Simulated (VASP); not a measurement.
# LaTl (Pm-3m) in VASP: elastic constants with PBEsol

Aim: the elastic constants of LaTl with PBEsol.

Program: VASP 6.6.1. These are calculated values, not measurements. Logs are shortened: lines on timing, memory, paths and dates and some standing lists are left out, and cuts for length are marked.

### Step 1. The cell of the first run

The structure is cubic, space group Pm-3m (No. 221). The conventional cell has a = 3.920 Å, b = 3.920 Å, c = 3.920 Å, α = 90.00°, β = 90.00°, γ = 90.00°. Within 4.5 Å of La (site symmetry m-3m) lie 8 Tl at 3.39 Å and 6 La at 3.92 Å. Within 4.5 Å of Tl (site symmetry m-3m) lie 8 La at 3.39 Å and 6 Tl at 3.92 Å.

### Step 2. Elastic constants, PBEsol

The input, INCAR:

```
SYSTEM = LaTl
  PREC = Accurate
  ENCUT = 600
  EDIFF = 1E-8
  ISMEAR = -1
  SIGMA = 0.1
  LREAL = .FALSE.
  LASPH = .TRUE.
  NELM = 80
  ALGO = Normal
  ISIF = 3
  LWAVE = .FALSE.
  LCHARG = .TRUE.
  GGA = PS
  IBRION = 6
  NFREE = 2
  POTIM = 0.015
  NSW = 1
```

The input, KPOINTS:

```
regular mesh
0
G
  10 10 10
  0 0 0
```

The input, POSCAR:

```
LaTl
1.0
    3.9195856838      0.0000000000      0.0000000000
    0.0000000000      3.9195856838      0.0000000000
    0.0000000000      0.0000000000      3.9195856838
La Tl
1 1
Direct
    0.0000000000      0.0000000000      0.0000000000
    0.5000000000      0.5000000000      0.5000000000
```

Potentials or basis: VASP PAW PBE potentials, release 64 (La, Tl_d).

On the command line:

```bash
cat potpaw_PBE.64/La/POTCAR potpaw_PBE.64/Tl_d/POTCAR > POTCAR
mpirun -np 1 vasp_std > vasp.out
```

OUTCAR:

```text
SYSTEM = LaTl
   PREC = Accurate
   ENCUT = 600
   EDIFF = 1E-8
   ISMEAR = -1
   LREAL = .FALSE.
   LASPH = .TRUE.
   NELM = 80
   ISIF = 3
   GGA = PS
   IBRION = 6
   NFREE = 2
   POTIM = 0.015
   NSW = 1

 ion  position               nearest neighbor table
   1  0.000  0.000  0.000-   2 3.39   2 3.39   2 3.39   2 3.39   2 3.39   2 3.39   2 3.39   2 3.39

   2  0.500  0.500  0.500-   1 3.39   1 3.39   1 3.39   1 3.39   1 3.39   1 3.39   1 3.39   1 3.39

  LATTYP: Found a simple cubic cell.
 ALAT       =     3.9195856838

  Lattice vectors:

 A1 = (   3.9195856838,   0.0000000000,   0.0000000000)
 A2 = (   0.0000000000,   3.9195856838,   0.0000000000)
 A3 = (   0.0000000000,   0.0000000000,   3.9195856838)

Analysis of symmetry for initial positions (statically):
=====================================================================
 Subroutine PRICEL returns:
 Original cell was already a primitive cell.

 Routine SETGRP: Setting up the symmetry group for a
 simple cubic supercell.

 Subroutine GETGRP returns: Found 48 space group operations
 (whereof 48 operations were pure point group operations)
 out of a pool of 48 trial point group operations.

The static configuration has the point symmetry O_h .

Analysis of symmetry for dynamics (positions and initial velocities):
=====================================================================
 Subroutine PRICEL returns:
 Original cell was already a primitive cell.

 Routine SETGRP: Setting up the symmetry group for a
 simple cubic supercell.

 Subroutine GETGRP returns: Found 48 space group operations
 (whereof 48 operations were pure point group operations)
 out of a pool of 48 trial point group operations.

The dynamic configuration has the point symmetry O_h .

 Subroutine INISYM returns: Found 48 space group operations
 (whereof 48 operations are pure point group operations),
 and found     1 'primitive' translations

[... 349 lines left out ...]
      6      -3.3349      2.00000
[... 433 lines left out ...]
      3      -8.3562      2.00000
      4      -8.3546      2.00000
      5      -3.2859      2.00000
      6      -3.2083      2.00000
[... 8 lines left out ...]
     15       9.6270      0.00000
     16       9.8766      0.00000

 [... further k-points ...]

------------------------ aborting loop because EDIFF is reached ----------------------------------------

  FORCE on cell =-STRESS in cart. coord.  units (eV):
  Direction    XX          YY          ZZ          XY          YZ          ZX
  --------------------------------------------------------------------------------------
  -------------------------------------------------------------------------------------
  Total       -0.0161140     -0.0157664     -0.0157664      0.0000000      0.0000000     -0.0000000
  in kB       -0.4287393     -0.4194907     -0.4194907      0.0000000      0.0000000     -0.0000000
  external PRESSURE =      -0.4225735 kB  Pullay stress =       0.0000000 kB
[... 17 lines left out ...]
  FREE ENERGIE OF THE ION-ELECTRON SYSTEM (eV)
  ---------------------------------------------------
  free  energy   TOTEN  =        -8.9323481784 eV

  energy  without entropy=       -8.8812840792  energy(sigma->0) =       -8.90681613

 INTERNAL STRAIN TENSORS FROM STRAINED CELLS
 ============================================

 INTERNAL STRAIN TENSOR FOR ION    1 for displacements in x,y,z  (eV/Angst):
          X           Y           Z          XY          YZ          ZX
  --------------------------------------------------------------------------------
  x     0.00000     0.00000     0.00000     0.00000     0.00000     0.00000
  y     0.00000     0.00000     0.00000     0.00000     0.00000     0.00000
  z     0.00000     0.00000     0.00000     0.00000     0.00000     0.00000

 INTERNAL STRAIN TENSORS FROM DISPLACED ATOMS
 ============================================

 INTERNAL STRAIN TENSOR FOR ION    1 for displacements in x,y,z  (eV/Angst):
          X           Y           Z          XY          YZ          ZX
  --------------------------------------------------------------------------------
  x     0.00000     0.00000     0.00000     0.00000     0.00000     0.00000
  y     0.00000     0.00000     0.00000     0.00000     0.00000     0.00000
  z     0.00000     0.00000     0.00000     0.00000     0.00000     0.00000

 INTERNAL STRAIN TENSOR FOR ION    2 for displacements in x,y,z  (eV/Angst):
          X           Y           Z          XY          YZ          ZX
  --------------------------------------------------------------------------------
  x     0.00000     0.00000     0.00000     0.00000     0.00000     0.00000
  y     0.00000     0.00000     0.00000     0.00000     0.00000     0.00000
  z     0.00000     0.00000     0.00000     0.00000     0.00000     0.00000

 Eigenvectors and eigenvalues of the dynamical matrix
 ----------------------------------------------------

   1 f  =    2.363857 THz    14.852552 2PiTHz   78.849782 cm-1     9.776123 meV
             X         Y         Z           dx          dy          dz
      0.000000  0.000000  0.000000    -0.000000    0.773937    0.000000
      1.959793  1.959793  1.959793    -0.000000   -0.633263    0.000000
[... 21 lines left out ...]
   6 f/i=    0.008684 THz     0.054566 2PiTHz    0.289681 cm-1     0.035916 meV
             X         Y         Z           dx          dy          dz
      0.000000  0.000000  0.000000     0.633263    0.000000   -0.000000
      1.959793  1.959793  1.959793     0.773937   -0.000000    0.000000

--------------------------------------------------------------------------------------------------------

 ELASTIC MODULI CONTR FROM IONIC RELAXATION (kBar)
 Direction    XX          YY          ZZ          XY          YZ          ZX
 --------------------------------------------------------------------------------
 XX           0.0000      0.0000      0.0000      0.0000      0.0000      0.0000
 YY           0.0000      0.0000      0.0000      0.0000      0.0000      0.0000
 ZZ           0.0000      0.0000      0.0000      0.0000      0.0000      0.0000
 XY           0.0000      0.0000      0.0000      0.0000      0.0000      0.0000
 YZ           0.0000      0.0000      0.0000      0.0000      0.0000      0.0000
 ZX           0.0000      0.0000      0.0000      0.0000      0.0000      0.0000
 --------------------------------------------------------------------------------

 TOTAL ELASTIC MODULI (kBar)
 Direction    XX          YY          ZZ          XY          YZ          ZX
 --------------------------------------------------------------------------------
 XX         635.4714    493.2001    493.2001     -0.0000      0.0000     -0.0000
 YY         493.2001    635.4714    493.2001      0.0000     -0.0000     -0.0000
 ZZ         493.2001    493.2001    635.4714      0.0000      0.0000      0.0000
 XY          -0.0000      0.0000      0.0000    297.2231      0.0000      0.0000
 YZ           0.0000     -0.0000      0.0000      0.0000    297.2231      0.0000
 ZX          -0.0000     -0.0000      0.0000      0.0000      0.0000    297.2231
 --------------------------------------------------------------------------------
```

OSZICAR:

```text
N       E                     dE             d eps       ncg     rms          rms(c)
DAV:   1     0.231369291695E+03    0.23137E+03   -0.10908E+04  1832   0.235E+03
[... 251 lines left out ...]
DAV:   1    -0.892699792428E+01    0.53503E-02   -0.47690E+00  4032   0.108E+01    0.115E-01
DAV:   2    -0.893231255004E+01   -0.53146E-02   -0.54509E-02  6256   0.323E+00    0.467E-02
DAV:   3    -0.893234933123E+01   -0.36781E-04   -0.94387E-04  5080   0.216E-01    0.241E-02
DAV:   4    -0.893234837141E+01    0.95982E-06   -0.85729E-05  7048   0.963E-02    0.730E-03
DAV:   5    -0.893234812843E+01    0.24298E-06   -0.31116E-06  5248   0.147E-02    0.133E-03
DAV:   6    -0.893234818079E+01   -0.52362E-07   -0.47690E-07  6024   0.677E-03    0.732E-04
DAV:   7    -0.893234817842E+01    0.23765E-08   -0.54002E-08  5560   0.171E-03
  17 F= -.89323482E+01 E0= -.89068161E+01  d E =-.510641E-01
```

It took 73 min on 1 thread of Intel Xeon 8259CL, shared host; peak memory 0.78 GiB.

What came out:

```
Elastic constants C11, C12, C44 : 64, 49, 30 GPa
Voigt bulk modulus              : 54 GPa
Highest phonon frequency at Γ   : 79 cm⁻¹
```

Phonon frequencies in cm⁻¹ (negative: imaginary):
```tsv
q point	frequencies
(0.000, 0.000, 0.000)	0 0 0 79 79 79
```

Elastic tensor in Voigt notation (GPa, in the Cartesian axes of the cell as first typed):
```
64 49 49  0  0  0
49 64 49  0  0  0
49 49 64  0  0  0
 0  0  0 30  0  0
 0  0  0  0 30  0
 0  0  0  0  0 30
```

Clamped-ion elastic tensor (GPa):
```
64 49 49  0  0  0
49 64 49  0  0  0
49 49 64  0  0  0
 0  0  0 30  0  0
 0  0  0  0 30  0
 0  0  0  0  0 30
```

Caveat: the PAW data sets were made with another functional, which shifts forces and pressure a little; spin-orbit coupling is left out, which moves the levels of the heavy elements.
